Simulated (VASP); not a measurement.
# Hf2SnC under strain

How does the pressure of Hf2SnC answer to a change of volume? The bands are shown for each cell. All runs use PBEsol. Left out of this account: at least 1 further run (fields: a reference on another mesh). The start is a computed cell from the Materials Project.

Program: VASP 6.6.1. Level of theory: PBEsol; plane waves and PAW (Hf_pv, Sn_d, C). Results are calculated unless marked as measured.

## (1) The starting structure

The structure is hexagonal, space group P6_3/mmc (No. 194). Conventional cell: a = 3.327 Å, b = 3.327 Å, c = 14.416 Å, α = 90.00°, β = 90.00°, γ = 120.00°. Hf has 3 C at 2.27 Å and 3 Sn at 3.06 Å and 3 Hf at 3.10 Å nearest. Nearest to Sn lie 6 Hf at 3.06 Å and 6 Sn at 3.33 Å. C has 6 Hf at 2.27 Å nearest. Farther neighbours are not listed.

As a file:

```cif
data_structure
_symmetry_space_group_name_H-M 'P 1'
_symmetry_Int_Tables_number 1
_cell_length_a 3.3268
_cell_length_b 3.3268
_cell_length_c 14.4163
_cell_angle_alpha 90.000
_cell_angle_beta 90.000
_cell_angle_gamma 120.000
_cell_volume 138.18
loop_
_atom_site_label
_atom_site_type_symbol
_atom_site_fract_x
_atom_site_fract_y
_atom_site_fract_z
_atom_site_occupancy
Hf1 Hf 0.33333 0.66667 0.08439 1
Hf2 Hf 0.66667 0.33333 0.58439 1
Hf3 Hf 0.66667 0.33333 0.91561 1
Hf4 Hf 0.33333 0.66667 0.41561 1
Sn5 Sn 0.33333 0.66667 0.75000 1
Sn6 Sn 0.66667 0.33333 0.25000 1
C7 C 0.00000 0.00000 0.00000 1
C8 C 0.00000 0.00000 0.50000 1
```

## (2) Bands, cell as listed

Levels along the symmetry lines show where the bands peak and cross; KPOINTS_OPT computes them in the converged potential. PBEsol restores the gradient expansion of exchange and is tuned for the cells of solids.

The input, INCAR:

```
SYSTEM = Hf2SnC
PREC = Accurate
ENCUT = 520
EDIFF = 1E-06
NELM = 100
ISMEAR = -1
SIGMA = 0.05
LREAL = .FALSE.
ALGO = Normal
GGA = PS
NBANDS = 59
LASPH = .TRUE.
LORBIT = 11
LWAVE = .FALSE.
LCHARG = .FALSE.
KPAR = 8
```

The input, POSCAR:

```
Hf2SnC
1.0
    3.3267918323      0.0000000000      0.0000000000
   -1.6633959161      2.8810862398      0.0000000000
    0.0000000000      0.0000000000     14.4162795200
Hf Sn C
4 2 2
Direct
    0.3333333300      0.6666666700      0.0843876500
    0.6666666700      0.3333333300      0.5843876500
    0.6666666700      0.3333333300      0.9156123500
    0.3333333300      0.6666666700      0.4156123500
    0.3333333300      0.6666666700      0.7500000000
    0.6666666700      0.3333333300      0.2500000000
    0.0000000000      0.0000000000      0.0000000000
    0.0000000000      0.0000000000      0.5000000000
```

The input, KPOINTS:

```
Automatic mesh
0
Gamma
10 10 2
0 0 0
```

The input, KPOINTS_OPT:

```
Line mode
12
Line-mode
Reciprocal
  0.00000000   0.00000000   0.00000000 GAMMA
  0.50000000   0.00000000   0.00000000 M

  0.50000000   0.00000000   0.00000000 M
  0.33333333   0.33333333   0.00000000 K

  0.33333333   0.33333333   0.00000000 K
  0.00000000   0.00000000   0.00000000 GAMMA

  0.00000000   0.00000000   0.00000000 GAMMA
  0.00000000   0.00000000   0.50000000 A

  0.00000000   0.00000000   0.50000000 A
  0.50000000   0.00000000   0.50000000 L

  0.50000000   0.00000000   0.50000000 L
  0.33333333   0.33333333   0.50000000 H

  0.33333333   0.33333333   0.50000000 H
  0.00000000   0.00000000   0.50000000 A

  0.50000000   0.00000000   0.50000000 L
  0.50000000   0.00000000   0.00000000 M

  0.33333333   0.33333333   0.00000000 K
  0.33333333   0.33333333   0.50000000 H
```

Potentials, in the order of the species: Hf_pv, Sn_d and C (PBE family, release 64).

On the command line:

```sh
$ mpirun -np 8 vasp_std
```

Log:

```text
[banner, memory and clock lines left out]
running    8 mpi-ranks, on    1 nodes
 distrk:  each k-point on    1 cores,    8 groups
 distr:  one band on    1 cores,    1 groups

 POSCAR found type information on POSCAR HfSnC
 POSCAR found :  3 types and       8 ions
|                                                                             |
|           W    W    AA    RRRRR   N    N  II  N    N   GGGG   !!!           |
|           W    W   A  A   R    R  NN   N  II  NN   N  G    G  !!!           |
|           W    W  A    A  R    R  N N  N  II  N N  N  G       !!!           |
|           W WW W  AAAAAA  RRRRR   N  N N  II  N  N N  G  GGG   !            |
|           WW  WW  A    A  R   R   N   NN  II  N   NN  G    G                |
|           W    W  A    A  R    R  N    N  II  N    N   GGGG   !!!           |
|                                                                             |
|     For optimal performance we recommend to set                             |
|       NCORE = 2 up to number-of-cores-per-socket                            |
|     NCORE specifies how many cores store one orbital (NPAR=cpu/NCORE).      |
|     This setting can greatly improve the performance of VASP for DFT.       |
|     The default, NCORE=1 might be grossly inefficient on modern             |
|     multi-core architectures or massively parallel machines. Do your        |
|     Unfortunately you need to use the default for GW and RPA                |
|     calculations (for HF NCORE is supported but not extensively tested      |
|     yet).                                                                   |
|                                                                             |

|                                                                             |
|               ----> ADVICE to this user running VASP <----                  |
|                                                                             |
|     You enforced a specific xc type in the INCAR file but a different       |
|     [... a line on the potential file left out ...]
|     I HOPE YOU KNOW WHAT YOU ARE DOING!                                     |
|                                                                             |

 LDA part: xc-table for (Slater+PW92), standard interpolation
 POSCAR, INCAR and KPOINTS ok, starting setup
 FFT: planning ... GRIDC
 FFT: planning ... GRID_SOFT
 FFT: planning ... GRID
 WAVECAR not read
 entering main loop
       N       E                     dE             d eps       ncg     rms          rms(c)
DAV:   1     0.698125996525E+03    0.69813E+03   -0.35501E+04  3576   0.165E+03
DAV:   2     0.216510102918E+02   -0.67647E+03   -0.62973E+03  3320   0.494E+02
DAV:   3    -0.791459902845E+02   -0.10080E+03   -0.95916E+02  3760   0.144E+02
DAV:   4    -0.855203647915E+02   -0.63744E+01   -0.62585E+01  4272   0.349E+01
DAV:   5    -0.857310972024E+02   -0.21073E+00   -0.21012E+00  4152   0.687E+00    0.106E+02
DAV:   6    -0.766009401555E+02    0.91302E+01   -0.21160E+01  3937   0.169E+01    0.617E+01
DAV:   7    -0.767485864851E+02   -0.14765E+00   -0.62251E+00  3880   0.835E+00    0.189E+01
DAV:   8    -0.766975734051E+02    0.51013E-01   -0.51820E-01  3850   0.277E+00    0.362E+00
DAV:   9    -0.766782237285E+02    0.19350E-01   -0.94220E-02  4112   0.131E+00    0.167E+00
DAV:  10    -0.766766253008E+02    0.15984E-02   -0.19263E-02  3977   0.635E-01    0.836E-01
DAV:  11    -0.766763548126E+02    0.27049E-03   -0.18493E-03  4032   0.206E-01    0.233E-01
DAV:  12    -0.766763646274E+02   -0.98148E-05   -0.26835E-04  4142   0.568E-02    0.167E-01
DAV:  13    -0.766763446390E+02    0.19988E-04   -0.86717E-05  3848   0.318E-02    0.227E-02
DAV:  14    -0.766763447167E+02   -0.77680E-07   -0.10207E-05  3573   0.112E-02    0.191E-02
DAV:  15    -0.766763444386E+02    0.27813E-06   -0.13333E-06  2728   0.355E-03
   1 F= -.76676344E+02 E0= -.76666481E+02  d E =-.197278E-01
 Start KPOINTS_OPT (optional k-point list driver)
k-point batch [1-28\108]
       N       E                     dE             ncg
DAV:   1     0.642443721352E+03   -0.60708E+05     3603
DAV:   2    -0.180114082489E+05   -0.18654E+05     3328
DAV:   3    -0.207935490031E+05   -0.27821E+04     3733
DAV:   4    -0.209649429180E+05   -0.17139E+03     4192
DAV:   5    -0.209707690335E+05   -0.58261E+01     4176
DAV:   6    -0.209710176067E+05   -0.24857E+00     4332
DAV:   7    -0.209710286300E+05   -0.11023E-01     4957
DAV:   8    -0.209710286906E+05   -0.60633E-04     4257
DAV:   9    -0.209710286916E+05   -0.10073E-05     2938
DAV:  10    -0.209710286919E+05   -0.29673E-06     2753
[...]
k-point batch [85-108\108]
       N       E                     dE             ncg
DAV:   1     0.109240307969E+04   -0.68690E+05     3074
DAV:   2    -0.146918356113E+05   -0.15784E+05     2840
DAV:   3    -0.170372158537E+05   -0.23454E+04     3171
DAV:   4    -0.171782192961E+05   -0.14100E+03     3600
DAV:   5    -0.171830853068E+05   -0.48660E+01     3704
DAV:   6    -0.171832524744E+05   -0.16717E+00     3761
DAV:   7    -0.171832605276E+05   -0.80532E-02     4240
DAV:   8    -0.171832605665E+05   -0.38834E-04     3678
DAV:   9    -0.171832605671E+05   -0.63571E-06     2504
```

Wall time 2.2 min (8 MPI ranks of Intel Xeon 6975P-C (Granite Rapids), shared host); peak memory 4.3 GiB.

The logs omit lines about the potential files and the build; timing stands in the text.

From OUTCAR (step 2):

```text
ion  position               nearest neighbor table
   1  0.333  0.667  0.084-   7 2.27   7 2.27   7 2.27   6 3.06   6 3.06   6 3.06   3 3.10   3 3.10
                             3 3.10
   2  0.667  0.333  0.584-   8 2.27   8 2.27   8 2.27   5 3.06   5 3.06   5 3.06   4 3.10   4 3.10
                             4 3.10
   3  0.667  0.333  0.916-   7 2.27   7 2.27   7 2.27   5 3.06   5 3.06   5 3.06   1 3.10   1 3.10
                             1 3.10
   4  0.333  0.667  0.416-   8 2.27   8 2.27   8 2.27   6 3.06   6 3.06   6 3.06   2 3.10   2 3.10
                             2 3.10
   5  0.333  0.667  0.750-   2 3.06   3 3.06   2 3.06   3 3.06   2 3.06   3 3.06
   6  0.667  0.333  0.250-   1 3.06   4 3.06   1 3.06   4 3.06   1 3.06   4 3.06
   7  0.000  0.000  0.000-   1 2.27   3 2.27   1 2.27   3 2.27   3 2.27   1 2.27
   8  0.000  0.000  0.500-   2 2.27   4 2.27   4 2.27   2 2.27   2 2.27   4 2.27

  LATTYP: Found a hexagonal cell.
 ALAT       =     3.3267918323
 C/A-ratio  =     4.3333879145

 Subroutine GETGRP returns: Found 24 space group operations
 (whereof 12 operations were pure point group operations)

The static configuration has the point symmetry D_3d.
 The point group associated with its full space group is D_6h.

 Found     28 irreducible k-points:

   k-points           NKPTS =     28   k-points in BZ     NKDIM =     28   number of bands    NBANDS=     59

   dimension x,y,z NGX =    28 NGY =   28 NGZ =  108
   dimension x,y,z NGXF=    56 NGYF=   56 NGZF=  216

   ENCUT  =  520.0 eV  38.22 Ry    6.18 a.u.   6.19  6.19 26.80*2*pi/ulx,y,z

   NELECT =      76.0000    total number of electrons

 k-points in reciprocal lattice and weights: Automatic mesh
   0.00000000  0.00000000  0.00000000       0.005
   0.10000000  0.00000000  0.00000000       0.030
   0.20000000  0.00000000  0.00000000       0.030
   0.30000000  0.00000000  0.00000000       0.030
   0.40000000  0.00000000  0.00000000       0.030
   0.50000000  0.00000000  0.00000000       0.015
   0.10000000  0.10000000  0.00000000       0.030
   0.20000000  0.10000000  0.00000000       0.060
   0.30000000  0.10000000  0.00000000       0.060
[...]
0.40000000  0.20000000  0.50000000       0.030
   0.30000000  0.30000000  0.50000000       0.030

 average (electrostatic) potential at core
       1 -34.5460       2 -34.5460       3 -34.5460       4 -34.5460       5 -99.3618
       6 -99.3618       7 -47.1082       8 -47.1082

 E-fermi :   7.3060

 k-point     1 :       0.0000    0.0000    0.0000
  band No.  band energies     occupation
    ...
     30       4.1653      2.00000
     31       4.1653      2.00000
     32       4.1945      2.00000
     33       4.1945      2.00000
     34       4.7604      2.00000
     35       7.3695      0.43805
     36       8.0558      0.00000
     37       8.1654      0.00000
     38       8.1654      0.00000
     39       8.2103      0.00000
    ...

 k-point     2 :       0.1000    0.0000    0.0000
  band No.  band energies     occupation
    ...
     30       3.8957      2.00000
     31       4.2183      2.00000
     32       4.2436      2.00000
     33       4.5357      2.00000
     34       4.8002      2.00000
     35       7.4096      0.22342
     36       7.6307      0.00302
     37       7.7163      0.00055
     38       8.1327      0.00000
     39       8.3166      0.00000
    ...

 k-point     3 :       0.2000    0.0000    0.0000
  band No.  band energies     occupation
    ...
     33       4.6160      2.00000
     34       5.0807      2.00000
     35       6.5754      2.00000
     36       6.7763      1.99995
     37       7.1683      1.88012
     38       7.3913      0.30711
     39       8.3501      0.00000
     40       8.5328      0.00000
     41       8.8525      0.00000
     42       9.1026      0.00000
    ...

  Total       -2.7259428     -2.7259428     -2.1772746     -0.0000000      0.0000000      0.0000000
  in kB      -31.6076528    -31.6076528    -25.2457754     -0.0000000      0.0000000      0.0000000
  external PRESSURE =     -29.4870270 kB  Pullay stress =       0.0000000 kB

  energy-cutoff  :      520.00
  volume of cell :      138.18
      direct lattice vectors                 reciprocal lattice vectors
     3.326791832  0.000000000  0.000000000     0.300589893  0.173545655  0.000000000
    -1.663395916  2.881086240  0.000000000     0.000000000  0.347091311  0.000000000
     0.000000000  0.000000000 14.416279520     0.000000000  0.000000000  0.069366025

 POSITION                                       TOTAL-FORCE (eV/Angst)
 -----------------------------------------------------------------------------------
     -0.00000      1.92072      1.21656         0.000000     -0.000000     -0.088148
      1.66340      0.96036      8.42470         0.000000      0.000000     -0.088148
      1.66340      0.96036     13.19972        -0.000000      0.000000      0.088148
     -0.00000      1.92072      5.99158        -0.000000     -0.000000      0.088148
     -0.00000      1.92072     10.81221         0.000000      0.000000     -0.000000
      1.66340      0.96036      3.60407        -0.000000     -0.000000     -0.000000
      0.00000      0.00000      0.00000        -0.000000      0.000000     -0.000000
      0.00000      0.00000      7.20814        -0.000000      0.000000     -0.000000
 -----------------------------------------------------------------------------------
    total drift:                               -0.000009      0.000005     -0.000000

  FREE ENERGIE OF THE ION-ELECTRON SYSTEM (eV)
  ---------------------------------------------------
  free  energy   TOTEN  =       -76.6763444386 eV

  energy  without entropy=      -76.6566166427  energy(sigma->0) =      -76.66648054

 total charge
# of ion       s       p       d       tot
------------------------------------------
    1        0.308   6.510   1.713   8.532
    2        0.308   6.510   1.713   8.532
    3        0.308   6.510   1.713   8.532
    4        0.308   6.510   1.713   8.532
    5        1.167   1.242   9.995  12.405
    6        1.167   1.242   9.995  12.405
    7        0.863   1.524   0.000   2.387
    8        0.863   1.524   0.000   2.387
--------------------------------------------------
tot          5.294  31.574  26.841  63.709

[... 3 further parts left out ...]
```

Spin-orbit coupling is off here; it can split and shift levels that hold much weight on Hf and Sn by tenths of an eV or more. Harder data sets than Hf_pv exist (the GW ones), and pressures, volumes and forces can shift noticeably with them. The PAW data sets were made with PBE, which is usual practice but a small mismatch for other functionals. At this level the cell is under a tension of 2.9 GPa, so at these settings it is away from equilibrium.

Numbers from this step:

| Item | Value |
| --- | --- |
| SCF cycles | 15 |
| electrons | 76 |
| bands | 59 |
| irreducible k-points | 28 |
| symmetry operations | 24 |
| free energy (TOTEN) | -76.6763 eV |
| energy at zero smearing | -76.6665 eV |
| Fermi energy | 7.306 eV |
| pressure | -2.949 GPa |
| metallic, judged on the points sampled | yes |

Electronic bands along the path, in eV, zero at the Fermi level; # counts the bands kept in this run:

| point | #11 | #12 | #13 | #14 | #15 | #16 | #17 | #18 |
| --- | --- | --- | --- | --- | --- | --- | --- | --- |
| Γ | 0.06 | 0.75 | 0.86 | 0.86 | 0.90 | 0.90 | 2.26 | 2.26 |
| 0.55 of the way | -1.53 | -1.13 | -1.11 | -0.81 | 1.28 | 1.32 | 1.73 | 2.00 |
| M | -2.24 | -2.08 | -1.95 | -1.93 | 1.24 | 1.51 | 2.15 | 2.34 |
| 0.45 of the way | -2.13 | -2.11 | -1.80 | -1.31 | -0.39 | 0.70 | 1.49 | 1.50 |
| K | -2.65 | -2.46 | -2.14 | -2.14 | -0.59 | 0.88 | 1.09 | 1.09 |
| 0.45 of the way | -1.82 | -1.34 | -0.69 | -0.69 | 0.05 | 0.10 | 0.73 | 1.75 |
| Γ | 0.06 | 0.75 | 0.86 | 0.86 | 0.90 | 0.90 | 2.26 | 2.26 |
| 0.45 of the way | 0.17 | 0.69 | 0.87 | 0.87 | 0.90 | 0.90 | 2.30 | 2.30 |
| A | 0.46 | 0.46 | 0.88 | 0.88 | 0.88 | 0.88 | 2.44 | 2.44 |
| 0.45 of the way | -0.91 | -0.91 | -0.32 | -0.32 | 1.35 | 1.35 | 1.43 | 1.43 |
| L | -2.15 | -2.15 | -1.93 | -1.93 | 1.77 | 1.77 | 1.78 | 1.78 |
| 0.45 of the way | -2.13 | -2.13 | -1.55 | -1.55 | 0.12 | 0.12 | 1.53 | 1.53 |
| H | -2.73 | -2.73 | -2.08 | -2.08 | 0.01 | 0.01 | 1.04 | 1.04 |
| 0.45 of the way | -1.62 | -1.62 | -0.53 | -0.53 | -0.16 | -0.16 | 1.53 | 1.53 |
| A | 0.46 | 0.46 | 0.88 | 0.88 | 0.88 | 0.88 | 2.44 | 2.44 |
| jump to L | -2.15 | -2.15 | -1.93 | -1.93 | 1.77 | 1.77 | 1.78 | 1.78 |
| 0.45 of the way | -2.20 | -2.10 | -1.94 | -1.93 | 1.42 | 1.60 | 2.00 | 2.14 |
| M | -2.24 | -2.08 | -1.95 | -1.93 | 1.24 | 1.51 | 2.15 | 2.34 |
| jump to K | -2.65 | -2.46 | -2.14 | -2.14 | -0.59 | 0.88 | 1.09 | 1.09 |
| 0.45 of the way | -2.69 | -2.53 | -2.11 | -2.11 | -0.45 | 0.59 | 1.07 | 1.07 |
| H | -2.73 | -2.73 | -2.08 | -2.08 | 0.01 | 0.01 | 1.04 | 1.04 |

Of the projections kept (Hf, Sn, C), the largest for each band there, as a share of the weight inside these atoms' spheres; weight between the spheres isn't counted:

| point | #11 | #12 | #13 | #14 | #15 | #16 | #17 | #18 |
| --- | --- | --- | --- | --- | --- | --- | --- | --- |
| Γ | Hf 0.88 | Hf 0.98 | Hf 0.99 | Hf 0.99 | Hf 1.00 | Hf 1.00 | Hf 0.90 | Hf 0.90 |
| M | Hf 0.62 | Hf 0.56 | Hf 0.98 | Hf 0.92 | Hf 0.80 | Hf 0.53 | Sn 0.55 | Hf 0.71 |
| K | Sn 0.51 | Hf 0.41 | Hf 0.62 | Hf 0.62 | Hf 0.94 | Hf 0.82 | Hf 0.79 | Hf 0.79 |
| Γ | Hf 0.88 | Hf 0.98 | Hf 0.99 | Hf 0.99 | Hf 1.00 | Hf 1.00 | Hf 0.90 | Hf 0.90 |
| A | Hf 0.93 | Hf 0.93 | Hf 0.99 | Hf 0.99 | Hf 0.99 | Hf 0.99 | Hf 0.93 | Hf 0.93 |
| L | Hf 0.60 | Hf 0.60 | Hf 0.94 | Hf 0.94 | Hf 0.75 | Hf 0.75 | Hf 0.48 | Hf 0.48 |

Force by atom:

| atom | x (eV/Å) | y (eV/Å) | z (eV/Å) | size |
| --- | --- | --- | --- | --- |
| Hf1 | 0.0000 | 0.0000 | -0.0881 | 0.0881 |
| Hf2 | 0.0000 | 0.0000 | -0.0881 | 0.0881 |
| Hf3 | 0.0000 | 0.0000 | 0.0881 | 0.0881 |
| Hf4 | 0.0000 | 0.0000 | 0.0881 | 0.0881 |
| Sn5 | 0.0000 | 0.0000 | 0.0000 | 0.0000 |
| Sn6 | 0.0000 | 0.0000 | 0.0000 | 0.0000 |
| C7 | 0.0000 | 0.0000 | 0.0000 | 0.0000 |
| C8 | 0.0000 | 0.0000 | 0.0000 | 0.0000 |

There is no gap at this level.

(Continued in part 2 of 5.)

[Lines on the potential files, build, host, timing and source positions are cut from VASP's logs without a mark.]

[Logs are printed without paths, hosts, clocks, repeated set-up lines and the standing remarks that a program may print on its own settings, such as how far it seeks lower states.]

[Hosts, paths, dates, database ids (printed as entryN), source tags and the programs' standing remarks are cut or masked in the printed files.]

[A measured line is paired with the nearest computed mode of its activity, which favours agreement.]

[In band tables of VASP the shares of atoms and orbitals are scaled to a sum of 1 inside the atoms' spheres.]
